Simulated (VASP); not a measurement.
**Which native defect does TiSi2 form most easily?**

Wanted: a map of the native defects of TiSi2, all in one supercell and at one level. The start is a computed cell from the Materials Project.

Method: LDA; plane waves and PAW (Ti, Si), in the first sound run; inputs show where later runs differ, in VASP 6.6.1.

This is a report of a sequence of runs, with most program output left out.

**1. The host crystal**

Symmetry: Cmcm, No. 63, orthorhombic system. Conventional cell: a = 3.530 Å, b = 13.519 Å, c = 3.565 Å, α = 90.00°, β = 90.00°, γ = 90.00°. Nearest to Ti lie 10 Si at 2.58 to 2.81 Å. Si has 4 Si at 2.51 Å and 4 Ti at 2.66 to 2.67 Å nearest. Si has 2 Si at 2.38 Å and 6 Ti at 2.58 to 2.81 Å nearest. Farther neighbours are not listed.

**2. Relaxing the host crystal**

The later steps need the crystal at this functional's own lattice; a raised cutoff keeps the stress reliable while the cell changes.

Contents of INCAR:

```
SYSTEM = TiSi2
PREC = Accurate
ENCUT = 350
EDIFF = 1E-06
NELM = 120
ISMEAR = 0
SIGMA = 0.05
LREAL = .FALSE.
ALGO = Normal
GGA = CA
NBANDS = 18
LASPH = .TRUE.
LORBIT = 11
LWAVE = .FALSE.
LCHARG = .FALSE.
KPAR = 8
IBRION = 2
NSW = 40
ISIF = 3
EDIFFG = -0.02
POTIM = 0.4
```

Contents of POSCAR:

```
TiSi2
1.0
    1.7651050250     -6.7592815350      0.0000000000
    1.7651050250      6.7592815350      0.0000000000
    0.0000000000      0.0000000000      3.5651739700
Ti Si
2 4
Direct
    0.1031180800      0.8968819200      0.2500000000
    0.8968819200      0.1031180800      0.7500000000
    0.7503148200      0.2496851800      0.2500000000
    0.2496851800      0.7503148200      0.7500000000
    0.4417485500      0.5582514500      0.2500000000
    0.5582514500      0.4417485500      0.7500000000
```

Contents of KPOINTS:

```
Automatic mesh
0
Gamma
6 6 5
0 0 0
```

PAW data sets: Ti and Si (LDA family, release 64).

The run is started by

```console
$ mpirun -np 8 vasp_std
```

Run time: 34 s. Hardware: 8 MPI ranks of AMD EPYC 7R43, shared host; peak memory 1.6 GiB; 4.3 min of CPU time.

The k-mesh is coarse for a metal. The data set Ti keeps the semicore shell frozen, which is cheaper and a little less accurate. The run keeps the 8 symmetry operations of its start, so it cannot find a distortion of lower symmetry.

Step by step:

```csv
step,energy less that of the first step (eV),largest force (eV/Å),pressure (GPa),volume (Å³)
1,0.0000,0.1102,-5.36,85.07
2,-0.0405,0.2523,3.12,80.49
3,-0.0541,0.2019,0.10,81.97
4,-0.0597,0.1164,0.07,81.83
5,-0.0617,0.0469,0.06,81.70
6,-0.0624,0.0168,-0.07,81.74
```

```csv
"conventional cell, symmetrised",before,after,change
a (Å),3.530,3.487,-1.2 %
b (Å),13.519,13.245,-2.0 %
c (Å),3.565,3.540,-0.7 %
volume (Å³/atom),14.18,13.62,-3.9 %
```

The atoms that moved most (Å, as changes of fractional coordinates times the final cell):

```csv
atom,dx,dy,dz,length
Si6,0.000,-0.020,0.000,0.020
Si5,0.000,0.020,0.000,0.020
Ti1,0.000,0.011,0.000,0.011
Ti2,0.000,-0.011,0.000,0.011
```

The relaxed structure:

```xyz
6
Lattice="1.7433 -6.6224 0.0000 1.7433 6.6224 0.0000 0.0000 0.0000 3.5402" Properties=species:S:1:pos:R:3 pbc="T T T"
Ti    1.7433    5.2672    0.8850
Ti    1.7433   -5.2672    2.6551
Si    1.7433   -3.3178    0.8850
Si    1.7433    3.3178    2.6551
Si    1.7433    0.7911    0.8850
Si    1.7433   -0.7911    2.6551
```

This step gave:

```
electronic cycles       : 49
electrons               : 24
free energy (TOTEN)     : -44.93 eV
energy at zero smearing : -44.93 eV
Fermi energy            : 8.764 eV
metallic                : yes
```

The run ended after 6 ionic steps, 0.062 eV below its first step, once forces and stress met EDIFFG = -0.02.

**3. The perfect supercell**

System of this step: TiSi2. Symmetry: Cmcm, No. 63, orthorhombic system. Conventional cell: a = 3.487 Å, b = 13.245 Å, c = 3.540 Å, α = 90.00°, β = 90.00°, γ = 90.00°. Nearest to Ti lie 10 Si at 2.55 to 2.77 Å. Nearest to Si lie 4 Si at 2.48 Å and 4 Ti at 2.63 Å. Nearest to Si lie 2 Si at 2.37 Å and 6 Ti at 2.55 to 2.77 Å. Farther neighbours are not listed.

The same cell, mesh and cutoff without the defect give the energy to subtract and, in a gapped host, the band edges to count from, so that most errors cancel.

Contents of INCAR:

```
SYSTEM = TiSi2
PREC = Normal
ENCUT = 300
EDIFF = 1E-05
NELM = 120
ISMEAR = 1
SIGMA = 0.2
LREAL = Auto
ALGO = Fast
GGA = CA
NBANDS = 104
LASPH = .TRUE.
LORBIT = 11
LWAVE = .FALSE.
LCHARG = .FALSE.
KPAR = 4
NCORE = 2
```

Contents of POSCAR:

```
TiSi2
1.0
    1.7433413960      6.6223680439      3.5401535013
    1.7433413960     -6.6223680439      3.5401535013
   10.4600483760      0.0000000000      0.0000000000
Ti Si
12 24
Direct
    0.5226798965      0.7273201035      0.1250000000
    0.5226798965      0.7273201035      0.4583333333
    0.0226798965      0.2273201035      0.2916666667
    0.5226798965      0.7273201035      0.7916666667
    0.0226798965      0.2273201035      0.6250000000
    0.0226798965      0.2273201035      0.9583333333
    0.9773201035      0.7726798965      0.0416666667
    0.9773201035      0.7726798965      0.3750000000
    0.4773201035      0.2726798965      0.2083333333
    0.9773201035      0.7726798965      0.7083333333
    0.4773201035      0.2726798965      0.5416666667
    0.4773201035      0.2726798965      0.8750000000
    0.8745008268      0.3754991732      0.1250000000
    0.8745008268      0.3754991732      0.4583333333
    0.3745008268      0.8754991732      0.2916666667
    0.8745008268      0.3754991732      0.7916666667
    0.3745008268      0.8754991732      0.6250000000
    0.3745008268      0.8754991732      0.9583333333
    0.6254991732      0.1245008268      0.0416666667
    0.6254991732      0.1245008268      0.3750000000
    0.1254991732      0.6245008268      0.2083333333
    0.6254991732      0.1245008268      0.7083333333
    0.1254991732      0.6245008268      0.5416666667
    0.1254991732      0.6245008268      0.8750000000
    0.1847297764      0.0652702236      0.1250000000
    0.1847297764      0.0652702236      0.4583333333
    0.6847297764      0.5652702236      0.2916666667
    0.1847297764      0.0652702236      0.7916666667
    0.6847297764      0.5652702236      0.6250000000
    0.6847297764      0.5652702236      0.9583333333
    0.3152702236      0.4347297764      0.0416666667
    0.3152702236      0.4347297764      0.3750000000
    0.8152702236      0.9347297764      0.2083333333
    0.3152702236      0.4347297764      0.7083333333
    0.8152702236      0.9347297764      0.5416666667
    0.8152702236      0.9347297764      0.8750000000
```

Contents of KPOINTS:

```
Automatic mesh
0
Gamma
4 4 3
0 0 0
```

The run is started by

```console
$ mpirun -np 8 vasp_std
```

The job ended after 49 s (8 MPI ranks; peak memory 1.8 GiB).

This step gave:

| Item | Value |
| --- | --- |
| electronic cycles | 18 |
| electrons | 144 |
| free energy (TOTEN) | -269.5110 eV |
| energy at zero smearing | -269.5065 eV |
| Fermi energy | 8.750 eV |

The host is treated as a metal, as its relaxation found a gap under 0.3 eV or none, and only the neutral defect is run.

**4. Reference Si**

This step: LDA; plane waves and PAW (Si) (VASP 6.6.1).

System of this step: Si. Symmetry: Fd-3m, No. 227, cubic system. Conventional cell: a = 5.430 Å, b = 5.430 Å, c = 5.430 Å, α = 90.00°, β = 90.00°, γ = 90.00°. Nearest to Si lie 4 Si at 2.35 Å.

The reference for Si is its crystal, relaxed at the cutoff of the large cell.

Contents of INCAR:

```
SYSTEM = Si
PREC = Normal
ENCUT = 300
EDIFF = 1E-05
NELM = 120
ISMEAR = 0
SIGMA = 0.1
LREAL = Auto
ALGO = Fast
GGA = CA
NBANDS = 10
LORBIT = 11
LWAVE = .FALSE.
LCHARG = .FALSE.
KPAR = 8
IBRION = 2
NSW = 25
ISIF = 3
EDIFFG = -0.02
POTIM = 0.4
```

Contents of POSCAR:

```
Si
1.0
    0.0000000000      2.7150000000      2.7150000000
    2.7150000000      0.0000000000      2.7150000000
    2.7150000000      2.7150000000      0.0000000000
Si
2
Direct
    0.0000000000      0.0000000000      0.0000000000
    0.2500000000      0.2500000000      0.2500000000
```

Contents of KPOINTS:

```
Automatic mesh
0
Gamma
9 9 9
0 0 0
```

Potentials, in the order of the species: Si (LDA family, release 64).

The run is started by

```console
$ mpirun -np 8 vasp_std
```

It took 1.6 s on 8 MPI ranks; peak memory 0.61 GiB.

The gap is read on the k-mesh alone, so it is an upper bound where the band edges lie off the mesh. The run keeps the 48 symmetry operations of its start, so it cannot find a distortion of lower symmetry.

Step by step:

```csv
step,energy less that of the first step (eV),largest force (eV/Å),pressure (GPa),volume (Å³)
1,0.0000,0.0000,-1.61,40.03
2,-0.0026,0.0000,0.62,39.10
3,-0.0032,0.0000,0.01,39.38
```

```csv
"conventional cell, symmetrised",before,after,change
a (Å),5.430,5.401,-0.5 %
b (Å),5.430,5.401,-0.5 %
c (Å),5.430,5.401,-0.5 %
volume (Å³/atom),20.01,19.69,-1.6 %
```

The relaxed structure:

```
Si
1.0
     0.00000    2.70030    2.70030
     2.70030    0.00000    2.70030
     2.70030    2.70030    0.00000
Si
2
Direct
  0.00000 0.00000 0.00000
  0.25000 0.25000 0.25000
```

Numbers from this step:

| Property | Result |
| --- | --- |
| electronic cycles | 20 |
| electrons | 8 |
| free energy (TOTEN) | -11.92 eV |
| Fermi energy | 6.163 eV |
| metallic | no |
| gap on the k-mesh | 0.4497 eV |
| least direct gap on the k-mesh | 2.533 eV |

The run ended after 3 ionic steps, 0.003 eV below its first step, once forces and stress met EDIFFG = -0.02.

Energy at zero smearing: -11.91500 eV.

**5. Reference Ti**

This step: LDA; plane waves and PAW (Ti) (VASP 6.6.1).

System of this step: Ti. Symmetry: P6_3/mmc, No. 194, hexagonal system. Conventional cell: a = 2.950 Å, b = 2.950 Å, c = 4.685 Å, α = 90.00°, β = 90.00°, γ = 120.00°. Ti has 12 Ti at 2.90 to 2.95 Å nearest.

The reference for Ti is its crystal, relaxed at the cutoff of the large cell.

Changes to INCAR since step 4:

```diff
@@ -1,2 +1,2 @@
-SYSTEM = Si
+SYSTEM = Ti
 PREC = Normal
@@ -5,3 +5,3 @@
 NELM = 120
-ISMEAR = 0
+ISMEAR = 1
 SIGMA = 0.1
@@ -11,2 +11,3 @@
 NBANDS = 10
+LASPH = .TRUE.
 LORBIT = 11
```

Contents of POSCAR:

```
Ti
1.0
    2.9500000000      0.0000000000      0.0000000000
   -1.4750000000      2.5547749412      0.0000000000
    0.0000000000      0.0000000000      4.6846000000
Ti
2
Direct
    0.0000000000      0.0000000000      0.0000000000
    0.3333333333      0.6666666667      0.5000000000
```

Contents of KPOINTS:

```
Automatic mesh
0
Gamma
10 10 6
0 0 0
```

The projector-augmented-wave data sets are Ti (LDA family, release 64).

The run is started by

```console
$ mpirun -np 8 vasp_std
```

Elapsed: 4 s, on 8 MPI ranks; peak memory 0.65 GiB.

After so large a change of volume the plane waves of the start cell no longer fit, so the final stress carries a basis-set error. The run keeps the 24 symmetry operations of its start, so it cannot find a distortion of lower symmetry.

The steps of the relaxation:

```csv
step,energy less that of the first step (eV),largest force (eV/Å),pressure (GPa),volume (Å³)
1,0.0000,0.0000,-11.36,35.31
2,-0.1091,0.0000,6.41,30.43
3,-0.1353,0.0000,0.02,31.80
4,-0.1352,0.0000,-0.30,31.87
5,-0.1355,0.0000,-0.21,31.87
6,-0.1357,0.0000,-0.18,31.86
```

```csv
"conventional cell, symmetrised",before,after,change
a (Å),2.950,2.861,-3.0 %
b (Å),2.950,2.861,-3.0 %
c (Å),4.685,4.496,-4.0 %
volume (Å³/atom),17.65,15.93,-9.8 %
```

The relaxed structure:

```cif
data_structure
_symmetry_space_group_name_H-M 'P 1'
_symmetry_Int_Tables_number 1
_cell_length_a 2.8606
_cell_length_b 2.8606
_cell_length_c 4.4962
_cell_angle_alpha 90.000
_cell_angle_beta 90.000
_cell_angle_gamma 120.000
_cell_volume 31.86
loop_
_atom_site_label
_atom_site_type_symbol
_atom_site_fract_x
_atom_site_fract_y
_atom_site_fract_z
_atom_site_occupancy
Ti1 Ti 0.00000 0.00000 0.00000 1
Ti2 Ti 0.33333 0.66667 0.50000 1
```

Numbers from this step:

```yaml
electronic_cycles: 39
free_energy_toten: -17.06 eV
energy_at_zero_smearing: -17.06 eV
fermi_energy: 3.511 eV
metallic: yes
```

The run ended after 6 ionic steps, 0.136 eV below its first step, once forces and stress met EDIFFG = -0.02.

Energy at zero smearing: -17.06259 eV.

**6. The defect cell, 35 atoms, defect Ti vacancy**

This step: LDA; plane waves and PAW (Ti, Si) (VASP 6.6.1).

System of this step: Ti11Si24. The cell holds 35 atoms: 11 Ti and 24 Si. Cell: a = 7.709 Å, b = 7.709 Å, c = 10.460 Å, α = 76.9°, β = 76.9°, γ = 118.4°. It derives from TiSi2. Nearest the centre at fractional (0.523, 0.727, 0.125): Si32 at 2.55 Å, Si30 at 2.55 Å, Si31 at 2.55 Å, Si35 at 2.55 Å, Si17 at 2.63 Å, Si14 at 2.63 Å, Si18 at 2.63 Å, Si20 at 2.63 Å.

The host is treated as a metal, since its gap is under 0.3 eV or closed. The run keeps 2 symmetry operations, which cuts the number of k-points but bars distortions that break them. The atoms relax at the host's fixed cell.

Contents of INCAR:

```
SYSTEM = Ti11Si24
PREC = Normal
ENCUT = 300
EDIFF = 1E-05
NELM = 120
ISMEAR = 1
SIGMA = 0.2
LREAL = Auto
ALGO = Fast
GGA = CA
NBANDS = 96
LASPH = .TRUE.
LORBIT = 11
LWAVE = .FALSE.
LCHARG = .TRUE.
KPAR = 4
NCORE = 2
IBRION = 2
NSW = 50
ISIF = 2
EDIFFG = -0.03
POTIM = 0.4
MAXMIX = 40
ISYM = 2
```

Contents of POSCAR:

```
Ti11Si24
1.0
    1.7433413960      6.6223680439      3.5401535013
    1.7433413960     -6.6223680439      3.5401535013
   10.4600483760      0.0000000000      0.0000000000
Ti Si
11 24
Direct
    0.5226799000      0.7273201000      0.4583333300
    0.0226799000      0.2273201000      0.2916666700
    0.5226799000      0.7273201000      0.7916666700
    0.0226799000      0.2273201000      0.6250000000
    0.0226799000      0.2273201000      0.9583333300
    0.9773201000      0.7726799000      0.0416666700
    0.9773201000      0.7726799000      0.3750000000
    0.4773201000      0.2726799000      0.2083333300
    0.9773201000      0.7726799000      0.7083333300
    0.4773201000      0.2726799000      0.5416666700
    0.4773201000      0.2726799000      0.8750000000
    0.8745008300      0.3754991700      0.1250000000
    0.8745008300      0.3754991700      0.4583333300
    0.3745008300      0.8754991700      0.2916666700
    0.8745008300      0.3754991700      0.7916666700
    0.3745008300      0.8754991700      0.6250000000
    0.3745008300      0.8754991700      0.9583333300
    0.6254991700      0.1245008300      0.0416666700
    0.6254991700      0.1245008300      0.3750000000
    0.1254991700      0.6245008300      0.2083333300
    0.6254991700      0.1245008300      0.7083333300
    0.1254991700      0.6245008300      0.5416666700
    0.1254991700      0.6245008300      0.8750000000
    0.1847297800      0.0652702200      0.1250000000
    0.1847297800      0.0652702200      0.4583333300
    0.6847297800      0.5652702200      0.2916666700
    0.1847297800      0.0652702200      0.7916666700
    0.6847297800      0.5652702200      0.6250000000
    0.6847297800      0.5652702200      0.9583333300
    0.3152702200      0.4347297800      0.0416666700
    0.3152702200      0.4347297800      0.3750000000
    0.8152702200      0.9347297800      0.2083333300
    0.3152702200      0.4347297800      0.7083333300
    0.8152702200      0.9347297800      0.5416666700
    0.8152702200      0.9347297800      0.8750000000
```

Contents of KPOINTS:

```
Automatic mesh
0
Gamma
4 4 3
0 0 0
```

PAW data sets: Ti and Si (LDA family, release 64).

The run is started by

```console
$ mpirun -np 8 vasp_std
```

Elapsed: 4.6 min, on 8 MPI ranks; peak memory 1.9 GiB; 37 min of CPU time.

The run keeps the 2 symmetry operations of its start, so it cannot find a distortion of lower symmetry.

The steps of the relaxation:

```csv
step,energy less that of the first step (eV),largest force (eV/Å)
1,0.0000,0.9314
2,-0.1641,0.6207
3,-0.2837,0.4159
4,-0.3511,0.2164
5,-0.3683,0.1746
6,-0.3779,0.0841
7,-0.3781,0.0884
8,-0.3807,0.0922
9,-0.3810,0.0961
10,-0.3821,0.0405
11,-0.3823,0.0330
12,-0.3827,0.0159
```

The atoms that moved most (Å):

```csv
atom,dx,dy,dz,length
Si32,-0.124,-0.070,-0.074,0.160
Si30,0.124,-0.070,0.074,0.160
Si31,-0.110,-0.073,0.060,0.145
Si35,0.110,-0.073,-0.060,0.145
Si24,0.000,-0.099,0.000,0.099
Si18,-0.003,0.088,-0.024,0.091
Si20,0.003,0.088,0.024,0.091
Si17,0.018,0.047,-0.003,0.050
```

The relaxed structure:

```
Ti Si
1.0
     1.74334    6.62237    3.54015
     1.74334   -6.62237    3.54015
    10.46005    0.00000    0.00000
Ti Si
11 24
Cartesian
  6.9601 -1.3426 4.4355
  3.4812 -1.3400 0.8574
  10.4734 -1.3426 4.4149
  6.9734 -1.3256 0.8850
  10.4656 -1.3400 0.9126
  3.4991 1.3757 6.2189
  6.9700 1.3774 6.2036
  3.4743 1.3757 2.6314
  10.4534 1.3575 6.1888
  6.9801 1.3575 2.6616
  10.4634 1.3774 2.6468
  3.4867 3.2926 4.4252
  6.9692 3.3023 4.4180
  5.2121 -3.2710 4.4286
  10.4642 3.3023 4.4324
  8.7167 -3.3221 4.4252
  12.2213 -3.2710 4.4218
  1.7406 3.4053 2.6309
  5.2334 3.3160 2.6536
  3.4894 -3.2171 2.6793
  8.7130 3.3243 2.6481
  6.9771 -3.2980 2.6621
  10.4567 -3.3064 2.6567
  1.7433 0.6919 0.8850
  5.2293 0.7647 0.9102
  5.1984 0.7602 4.4229
  8.7175 0.7647 0.8599
  8.7167 0.8173 4.4252
  12.2350 0.7602 4.4275
  1.8669 -0.8613 2.7292
  5.1201 -0.8637 2.7147
  5.1065 -0.8613 6.1211
  8.7109 -0.7709 2.6606
  8.7225 -0.7709 6.1898
  12.3133 -0.8637 6.1356
```

Numbers from this step:

```yaml
electronic_cycles: 126
electrons: 140
free_energy_toten: -257.9361 eV
energy_at_zero_smearing: -257.9384 eV
fermi_energy: 8.329 eV
```

Valence density in the ac plane at fractional y = 0.727, through the centre, with atoms of Ti within 0.45 Å of it. It is the smooth field of the valence electrons, not physical close to the nuclei.

Values in e/Å³, 13 rows by 16 columns, each cell a mean:
```
0.2 0.3 0.3 0.4 0.4 0.3 0.3 0.2 0.2 0.2 0.3 0.4 0.4 0.3 0.2 0.2
0.2 0.3 0.4 0.4 0.4 0.3 0.3 0.3 0.3 0.3 0.3 0.3 0.4 0.3 0.2 0.2
0.3 0.3 0.4 0.4 0.4 0.3 0.3 0.6 1.0 0.7 0.3 0.2 0.2 0.2 0.3 0.3
0.5 0.3 0.3 0.3 0.4 0.3 0.3 0.3 0.4 0.4 0.2 0.2 0.2 0.2 0.6 0.9
0.3 0.3 0.3 0.3 0.3 0.3 0.3 0.2 0.2 0.2 0.3 0.3 0.4 0.3 0.3 0.4
0.2 0.3 0.4 0.4 0.4 0.3 0.2 0.2 0.2 0.2 0.3 0.4 0.4 0.4 0.2 0.2
0.2 0.3 0.4 0.4 0.4 0.3 0.3 0.6 0.8 0.5 0.3 0.2 0.3 0.3 0.3 0.2
0.4 0.3 0.3 0.4 0.4 0.3 0.3 0.4 0.7 0.6 0.3 0.2 0.2 0.2 0.5 0.7
0.4 0.2 0.3 0.3 0.3 0.3 0.3 0.2 0.2 0.2 0.3 0.3 0.3 0.2 0.4 0.6
0.2 0.3 0.4 0.4 0.4 0.3 0.2 0.1 0.1 0.2 0.3 0.4 0.4 0.3 0.2 0.2
0.2 0.3 0.4 0.4 0.4 0.2 0.1 0.1 0.0 0.1 0.1 0.3 0.3 0.3 0.2 0.2
0.3 0.3 0.3 0.4 0.4 0.2 0.1 0.0 0.0 0.0 0.1 0.1 0.2 0.2 0.4 0.5
0.5 0.3 0.3 0.3 0.4 0.3 0.2 0.1 0.1 0.1 0.1 0.2 0.2 0.2 0.5 0.8
```
Columns run along a (7.7 Å), rows up along c (10.5 Å). Atoms in or near the plane, at fractional coordinates: Ti at (0.53, 0.46), Ti at (0.52, 0.79), Ti at (0.98, 0.04), Ti at (0.98, 0.37), Ti at (0.98, 0.71).

The run ended after 12 ionic steps, 0.383 eV below its first step, once the forces on the free atoms met EDIFFG = -0.03.

The 10 first neighbours (Si) lie 2.62 Å from the site on average (2.55 to 2.77) in the perfect crystal and 2.53 Å on average after the relaxation (-3.5 %, spread from 2.40 to 2.72 Å).

**7. Energies of this defect, 35 atoms, defect vacancy, element Ti**

This step: point defect, LDA; plane waves and PAW (VASP 6.6.1).

This step runs nothing: it gathers the runs above.

This step gave:

```yaml
formation_energy_of_the_neutral_defect: 3.037 eV
host_formation_enthalpy: -0.6709 eV/atom
```

Formation energy:

```csv
formation energy (eV),largest move (Å)
3.037,0.1603
```

E_f is E(defect cell) less E(perfect cell), corrected for the atoms exchanged with their references.

References, in eV an atom: Si -5.958 (crystal Fd-3m) and Ti -8.531 (crystal P6_3/mmc). They were run at the supercell's cutoff and functional, without U, and count each element from its own phase.

(Continued in part 2 of 2.)

[Lines on the potential files, build, host, timing and source positions are cut from VASP's logs without a mark.]

[Logs are printed without paths, hosts, clocks, repeated set-up lines and the standing remarks that a program may print on its own settings, such as how far it seeks lower states.]

[Hosts, paths, dates, database ids (printed as entryN), source tags and the programs' standing remarks are cut or masked in the printed files.]

[Runs that stopped without an error message from VASP are left out.]

[In band tables of VASP the shares of atoms and orbitals are scaled to a sum of 1 inside the atoms' spheres.]
